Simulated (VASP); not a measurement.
# InRh (Pm-3m) in VASP: a series of runs

One crystal, InRh, is run at these levels: r2SCAN; tasks: single point.

Program: VASP 6.6.1. These are calculated values, not measurements. Logs are shortened: lines on timing, memory, paths and dates and some standing lists are left out, and cuts for length are marked.

### Step 1. Starting point

Symmetry: Pm-3m, No. 221, cubic system. Conventional cell: a = 3.184 Å, b = 3.184 Å, c = 3.184 Å, α = 90.00°, β = 90.00°, γ = 90.00°. Around In (site symmetry m-3m) lie 8 Rh at 2.76 Å. Rh (site symmetry m-3m) is surrounded by 8 In at 2.76 Å.

### Step 2. Single point, r2SCAN

File POSCAR:

```
InRh
1.0
    3.1841263700      0.0000000000      0.0000000000
    0.0000000000      3.1841263700      0.0000000000
    0.0000000000      0.0000000000      3.1841263700
In Rh
1 1
Direct
    0.5000000000      0.5000000000      0.5000000000
    0.0000000000      0.0000000000      0.0000000000
```

File INCAR.step1:

```
PREC = Accurate
ENCUT = 520
ISMEAR = -1
SIGMA = 0.1
LREAL = False
LASPH = True
NELM = 60
NBANDS = 21
GGA = PE
ALGO = Normal
EDIFF = 1E-4
LWAVE = True
LCHARG = False
```

File INCAR.step2:

```
PREC = Accurate
ENCUT = 520
EDIFF = 1E-6
ISMEAR = -1
SIGMA = 0.1
LREAL = False
LASPH = True
NELM = 60
ALGO = Normal
ISIF = 2
LWAVE = False
LCHARG = True
METAGGA = R2SCAN
LMIXTAU = True
LELF = True
LVHAR = True
NBANDS = 21
ISTART = 1
```

File KPOINTS:

```
regular mesh
0
Gamma
  10 10 10
```

Potentials or basis: VASP PAW PBE potentials, release 64 (In_d, Rh_pv).

On the command line:

```console
$ cat potpaw_PBE.64/In_d/POTCAR potpaw_PBE.64/Rh_pv/POTCAR > POTCAR
$ cp INCAR.step1 INCAR
$ mpirun -np 1 vasp_std > vasp.out
$ cp INCAR.step2 INCAR
$ mpirun -np 1 vasp_std > vasp.out
```

OUTCAR:

```text
PREC = Accurate
   ENCUT = 520
   EDIFF = 1E-6
   ISMEAR = -1
   LREAL = False
   LASPH = True
   NELM = 60
   ISIF = 2
   METAGGA = R2SCAN
   ISTART = 1

 ion  position               nearest neighbor table
   1  0.500  0.500  0.500-   2 2.76   2 2.76   2 2.76   2 2.76   2 2.76   2 2.76   2 2.76   2 2.76

   2  0.000  0.000  0.000-   1 2.76   1 2.76   1 2.76   1 2.76   1 2.76   1 2.76   1 2.76   1 2.76

  LATTYP: Found a simple cubic cell.
 ALAT       =     3.1841263700

  Lattice vectors:

 A1 = (   3.1841263700,   0.0000000000,   0.0000000000)
 A2 = (   0.0000000000,   3.1841263700,   0.0000000000)
 A3 = (   0.0000000000,   0.0000000000,   3.1841263700)

Analysis of symmetry for initial positions (statically):
=====================================================================
 Subroutine PRICEL returns:
 Original cell was already a primitive cell.

 Routine SETGRP: Setting up the symmetry group for a
 simple cubic supercell.

 Subroutine GETGRP returns: Found 48 space group operations
 (whereof 48 operations were pure point group operations)
 out of a pool of 48 trial point group operations.

The static configuration has the point symmetry O_h .

Analysis of symmetry for dynamics (positions and initial velocities):
=====================================================================
 Subroutine PRICEL returns:
 Original cell was already a primitive cell.

 Routine SETGRP: Setting up the symmetry group for a
 simple cubic supercell.

 Subroutine GETGRP returns: Found 48 space group operations
 (whereof 48 operations were pure point group operations)
 out of a pool of 48 trial point group operations.

The dynamic configuration has the point symmetry O_h .

 Subroutine INISYM returns: Found 48 space group operations
 (whereof 48 operations are pure point group operations),
 and found     1 'primitive' translations

----------------------------------------------------------------------------------------

                                     Primitive cell

  volume of cell :      32.2828

  direct lattice vectors                    reciprocal lattice vectors
     3.184126370  0.000000000  0.000000000     0.314057887  0.000000000  0.000000000
     0.000000000  3.184126370  0.000000000     0.000000000  0.314057887  0.000000000
     0.000000000  0.000000000  3.184126370     0.000000000  0.000000000  0.314057887

  length of vectors
     3.184126370  3.184126370  3.184126370     0.314057887  0.314057887  0.314057887

  position of ions in fractional coordinates (direct lattice)
     0.500000000  0.500000000  0.500000000
     0.000000000  0.000000000  0.000000000

  ion indices of the primitive-cell ions
   primitive index   ion index
                 1           1
                 2           2

----------------------------------------------------------------------------------------

 KPOINTS: regular mesh

Automatic generation of k-mesh.
 Grid dimensions read from file:
 generate k-points for:   10   10   10

 Generating k-lattice:

  Cartesian coordinates                     Fractional coordinates (reciprocal lattice)
     0.031405789  0.000000000  0.000000000     0.100000000  0.000000000  0.000000000
     0.000000000  0.031405789  0.000000000     0.000000000  0.100000000  0.000000000
     0.000000000  0.000000000  0.031405789     0.000000000  0.000000000  0.100000000

  Length of vectors
     0.031405789  0.031405789  0.031405789

  Shift w.r.t. Gamma in fractional coordinates (k-lattice)
     0.000000000  0.000000000  0.000000000

 Subroutine IBZKPT returns following result:
 ===========================================

 Found     56 irreducible k-points:

 Following reciprocal coordinates:
            Coordinates               Weight
  0.000000  0.000000  0.000000      1.000000
  0.100000  0.000000  0.000000      6.000000
  0.200000  0.000000  0.000000      6.000000
  0.300000  0.000000  0.000000      6.000000
  0.400000  0.000000  0.000000      6.000000
  0.500000  0.000000  0.000000      3.000000
[... 16 lines left out ...]
  0.200000  0.100000  0.100000     24.000000
  0.300000  0.100000  0.100000     24.000000
 [... further k-points ...]
   k-points           NKPTS =     56   k-points in BZ     NKDIM =     56   number of bands    NBANDS=     21
   number of dos      NEDOS =    301   number of ions     NIONS =      2
   total plane-waves  NPLWV =  13824
   dimension x,y,z NGX =    24 NGY =   24 NGZ =   24
   dimension x,y,z NGXF=    48 NGYF=   48 NGZF=   48
   ions per type =               1   1
   NGX,Y,Z   is equivalent  to a cutoff of  12.53, 12.53, 12.53 a.u.
   NGXF,Y,Z  is equivalent  to a cutoff of  25.06, 25.06, 25.06 a.u.
 SYSTEM =  unknown system
   PREC   = accura    normal or accurate (medium, high low for compatibility)
   ISTART =      1    job   : 0-new  1-cont  2-samecut
   ICHARG =      0    charge: 1-file 2-atom 10-const
   ISPIN  =      1    spin polarized calculation?
   LNONCOLLINEAR =      F non collinear calculations
   LSORBIT =      F    spin-orbit coupling
   LASPH  =      T    aspherical Exc in radial PAW
   ENCUT  =  520.0 eV  38.22 Ry    6.18 a.u.   5.92  5.92  5.92*2*pi/ulx,y,z
   NELM   =     60;   NELMIN=  2; NELMDL=  0     # of ELM steps
   EDIFF  = 0.1E-05   stopping-criterion for ELM
   LREAL  =      F    real-space projection
   EDIFFG = 0.1E-04   stopping-criterion for IOM
   NSW    =      0    number of steps for IOM
   IBRION =     -1    ionic relax: 0-MD 1-quasi-New 2-CG
   NFREE  =      0    steps in history (QN), initial steepest desc. (CG)
   ISIF   =      2    stress and relaxation
   ISYM   =      2    0-nonsym 1-usesym 2-fastsym
   POTIM  = 0.5000    time-step for ionic-motion
   TEBEG  =    0.0;   TEEND  =   0.0 temperature during run
   PSTRESS=    0.0 pullay stress
   NELECT =      28.0000    total number of electrons
   NUPDOWN=      -1.0000    fix difference up-down
   EMIN   =  10.00;   EMAX   =-10.00  energy-range for DOS
   EFERMI =   0.00;   METHOD = LEGACY
   ISMEAR =    -1;   SIGMA  =   0.10  broadening in eV -4-tet -1-fermi 0-gaus
   EFERMI_NEDOS =   21; number of points for ismear=-14 and -15
   IALGO  =     38    algorithm
   IMIX   =      4    mixing-type and parameters
     AMIX     =   0.40;   BMIX     =  1.00
     AMIX_MAG =   1.60;   BMIX_MAG =  1.00
  volume/ion in A,a.u.               =      16.14       108.93
  Fermi-wavevector in a.u.,A,eV,Ry     =   1.561243  2.950322 33.163931  2.437480
  Thomas-Fermi vector in A             =   2.664337
   LORBIT       =      0    0 simple, 1 ext, 2 COOP (PROOUT), +10 PAW based schemes
   METAGGA = R2SCAN    functional components
   LHFCALC =     F    Hartree Fock is set to
   AEXX    =    0.0000 exact exchange contribution
   IVDW    =     0    specifies the selected vdW correction
   LEPSILON=     F    determine dielectric tensor
   LRPA    =     F    only Hartree local field effects (RPA)
 non-spin polarized calculation
  energy-cutoff  :      520.00
  volume of cell :       32.28
 maximum number of plane-waves:       912
 NGX is ok and might be reduce to    24
   NGX = 11   NGY = 11   NGZ = 11

 number of electron      28.0000003 magnetization

 Free energy of the ion-electron system (eV)
  ---------------------------------------------------
  ext. energy  EPLUGINS =         0.00000000
  ---------------------------------------------------
  free energy    TOTEN  =       -47.72451602 eV

  energy without entropy =      -47.69109364  energy(sigma->0) =      -47.70780483

 E-fermi :  11.7317     XC(G=0): -13.9603

 val. band max:       11.7154879628   @ k =   0.4000   0.4000   0.0000
 cond. band min:      11.7389147778   @ k =   0.5000   0.4000   0.2000
 fundamental gap:      0.0234268150
 Fermi energy:        11.7317252220

 k-point     1 :       0.0000    0.0000    0.0000
  band No.  band energies     occupation
      1     -35.8814      2.00000
      2     -35.8814      2.00000
      3     -35.8814      2.00000
      4      -3.9354      2.00000
      5      -3.9354      2.00000
      6      -3.3954      2.00000
[... 13 lines left out ...]
     20      23.9082      0.00000
     21      28.5478      0.00000

 k-point     2 :       0.1000    0.0000    0.0000
  band No.  band energies     occupation
      1     -35.8890      2.00000
      2     -35.8809      2.00000
      3     -35.8809      2.00000
      4      -3.9269      2.00000
      5      -3.8910      2.00000
      6      -3.4078      2.00000
[... 13 lines left out ...]
     20      25.1022      0.00000
     21      28.3959      0.00000

 k-point     3 :       0.2000    0.0000    0.0000
  band No.  band energies     occupation
      1     -35.9087      2.00000
      2     -35.8795      2.00000
      3     -35.8795      2.00000
      4      -3.9047      2.00000
      5      -3.7754      2.00000
      6      -3.4402      2.00000
[... 13 lines left out ...]
     20      27.9424      0.00000
     21      28.1114      0.00000

 k-point     4 :       0.3000    0.0000    0.0000
  band No.  band energies     occupation
      1     -35.9330      2.00000
      2     -35.8778      2.00000
      3     -35.8778      2.00000
      4      -3.8771      2.00000
      5      -3.6330      2.00000
      6      -3.4799      2.00000
[... 13 lines left out ...]
     20      27.6631      0.00000
     21      27.6631      0.00000

 k-point     5 :       0.4000    0.0000    0.0000
  band No.  band energies     occupation
      1     -35.9526      2.00000
      2     -35.8764      2.00000
      3     -35.8764      2.00000
      4      -3.8546      2.00000
      5      -3.5185      2.00000
      6      -3.5117      2.00000
[... 13 lines left out ...]
     20      25.7385      0.00000
     21      25.7385      0.00000
[... 382 lines left out ...]
     20      23.9275      0.00000
     21      27.8672      0.00000

 k-point    22 :       0.1000    0.1000    0.1000
  band No.  band energies     occupation
      1     -35.8885      2.00000
      2     -35.8875      2.00000
      3     -35.8875      2.00000
      4      -3.8568      2.00000
      5      -3.8568      2.00000
      6      -3.4264      2.00000
[... 13 lines left out ...]
     20      25.7450      0.00000
     21      28.1439      0.00000

 k-point    23 :       0.2000    0.1000    0.1000
  band No.  band energies     occupation
      1     -35.9074      2.00000
      2     -35.8865      2.00000
      3     -35.8861      2.00000
      4      -3.8378      2.00000
      5      -3.7399      2.00000
      6      -3.4652      2.00000
[... 13 lines left out ...]
     20      27.1776      0.00000
     21      27.3675      0.00000

 k-point    24 :       0.3000    0.1000    0.1000
  band No.  band energies     occupation
      1     -35.9314      2.00000
      2     -35.8845      2.00000
      3     -35.8843      2.00000
      4      -3.8141      2.00000
      5      -3.5960      2.00000
      6      -3.5198      2.00000
[... 13 lines left out ...]
     20      25.6635      0.00000
     21      26.6374      0.00000

 [... further k-points ...]
[... 5 lines left out ...]
  --------------------------------------------------------------------------------------
  -------------------------------------------------------------------------------------
  Total        0.8904530      0.8904530      0.8904530     -0.0000000      0.0000000     -0.0000000
  in kB       44.1927164     44.1927164     44.1927164     -0.0000000      0.0000000     -0.0000000
  external PRESSURE =      44.1927164 kB  Pullay stress =       0.0000000 kB

 VOLUME and BASIS-vectors are now :
 -----------------------------------------------------------------------------
  energy-cutoff  :      520.00
  volume of cell :       32.28
      direct lattice vectors                 reciprocal lattice vectors
     3.184126370  0.000000000  0.000000000     0.314057887  0.000000000  0.000000000
     0.000000000  3.184126370  0.000000000     0.000000000  0.314057887  0.000000000
     0.000000000  0.000000000  3.184126370     0.000000000  0.000000000  0.314057887

 POSITION                                       TOTAL-FORCE (eV/Angst)
 -----------------------------------------------------------------------------------
      1.59206      1.59206      1.59206         0.000000      0.000000      0.000000
      0.00000      0.00000      0.00000         0.000000      0.000000      0.000000
 -----------------------------------------------------------------------------------
    total drift:                                0.000000      0.000000     -0.000000

  FREE ENERGIE OF THE ION-ELECTRON SYSTEM (eV)
  ---------------------------------------------------
  free  energy   TOTEN  =       -47.7245160233 eV

  energy  without entropy=      -47.6910936406  energy(sigma->0) =      -47.70780483
```

Run time: 38 s. Hardware: 1 thread of Intel Xeon Platinum 8559C (Emerald Rapids), shared host; peak memory 0.17 GiB.

Results:

| Quantity | Value |
| --- | --- |
| Free energy | -47.7245 eV |
| Pressure | 4.4 GPa |
| Band gap on the k mesh | none (metal or under the smearing width) |

Levels at points of the mesh, in eV from the Fermi level:
```
           k point  band 10  band 11  band 12  band 13  band 14  band 15  band 16  band 17  band 18  band 19
(0.00, 0.00, 0.00)    -3.63    -3.63    -1.38    -1.38    -1.38     4.94     4.94     4.94    11.90    12.18
(0.50, 0.00, 0.00)    -6.56    -3.64    -2.84    -2.84    -1.50     0.06    10.48    11.52    11.52    12.21
(0.50, 0.50, 0.00)    -3.22    -2.49    -2.49    -1.98    -1.98    -0.56     3.21     3.88    10.77    12.20
(0.50, 0.50, 0.50)    -5.13    -5.13    -0.50    -0.50     0.70     4.44     4.44     4.44     5.98     5.98
```

Caveat: the PAW data sets were made with another functional, which shifts forces and pressure a little.

### Step 3. Single point, r2SCAN

This run uses another cell than the first one, of 16.47 Å³/atom, 1.020 times its volume.

File POSCAR:

```
InRh
1.0
    3.2056413941      0.0000000000      0.0000000000
    0.0000000000      3.2056413941      0.0000000000
    0.0000000000      0.0000000000      3.2056413941
In Rh
1 1
Direct
    0.5000000000      0.5000000000      0.5000000000
    0.0000000000      0.0000000000      0.0000000000
```

File INCAR.step1:

```
PREC     = Accurate       # precision mode
ENCUT    = 520            # plane-wave cutoff, eV
ISMEAR   = -1             # smearing method
SIGMA    = 0.1            # smearing width, eV
LREAL    = F              # projectors in reciprocal space
LASPH    = T              # aspherical terms in the spheres
NELM     = 80             # most SCF steps
NBANDS   = 21             # bands
GGA      = PE             # functional
ALGO     = Normal         # electronic algorithm
EDIFF    = 1E-4           # SCF threshold, eV
LWAVE    = T              # write WAVECAR
LCHARG   = F              # write CHGCAR
```

File INCAR.step2:

```
PREC     = Accurate       # precision mode
ENCUT    = 520            # plane-wave cutoff, eV
EDIFF    = 1E-6           # SCF threshold, eV
ISMEAR   = -1             # smearing method
SIGMA    = 0.1            # smearing width, eV
LREAL    = F              # projectors in reciprocal space
LASPH    = T              # aspherical terms in the spheres
NELM     = 80             # most SCF steps
ALGO     = Normal         # electronic algorithm
ISIF     = 2              # what is computed and relaxed
LWAVE    = F              # write WAVECAR
LCHARG   = F              # write CHGCAR
METAGGA  = R2SCAN         # meta-GGA
LMIXTAU  = T            
NBANDS   = 21             # bands
ISTART   = 1
```

File KPOINTS:

```
Automatic mesh
0
Gamma
  10 10 10
```

Potentials or basis: VASP PAW PBE potentials, release 64 (In_d, Rh_pv).

On the command line:

```console
$ cat potpaw_PBE.64/In_d/POTCAR potpaw_PBE.64/Rh_pv/POTCAR > POTCAR
$ cp INCAR.step1 INCAR
$ mpirun -np 1 vasp_std > vasp.out
$ cp INCAR.step2 INCAR
$ mpirun -np 1 vasp_std > vasp.out
```

Wall time 38 s (1 thread of Intel Xeon Platinum 8559C (Emerald Rapids), shared host); peak memory 0.16 GiB.

Results (log left out):

```yaml
Free_energy: -47.7354 eV
Pressure: 0.7 GPa
Band_gap_on_the_k_mesh: none (metal or under the smearing width)
```

Levels at points of the mesh, in eV from the Fermi level:
```
           k point  band 10  band 11  band 12  band 13  band 14  band 15  band 16  band 17  band 18  band 19
(0.00, 0.00, 0.00)    -3.52    -3.52    -1.34    -1.34    -1.34     4.89     4.89     4.89    11.60    12.01
(0.50, 0.00, 0.00)    -6.42    -3.51    -2.75    -2.75    -1.45     0.06    10.41    11.31    11.31    12.06
(0.50, 0.50, 0.00)    -3.13    -2.42    -2.42    -1.93    -1.93    -0.54     3.08     3.78    10.61    12.15
(0.50, 0.50, 0.50)    -4.99    -4.99    -0.48    -0.48     0.61     4.39     4.39     4.39     5.87     5.87
```

Caveat: the PAW data sets were made with another functional, which shifts forces and pressure a little.
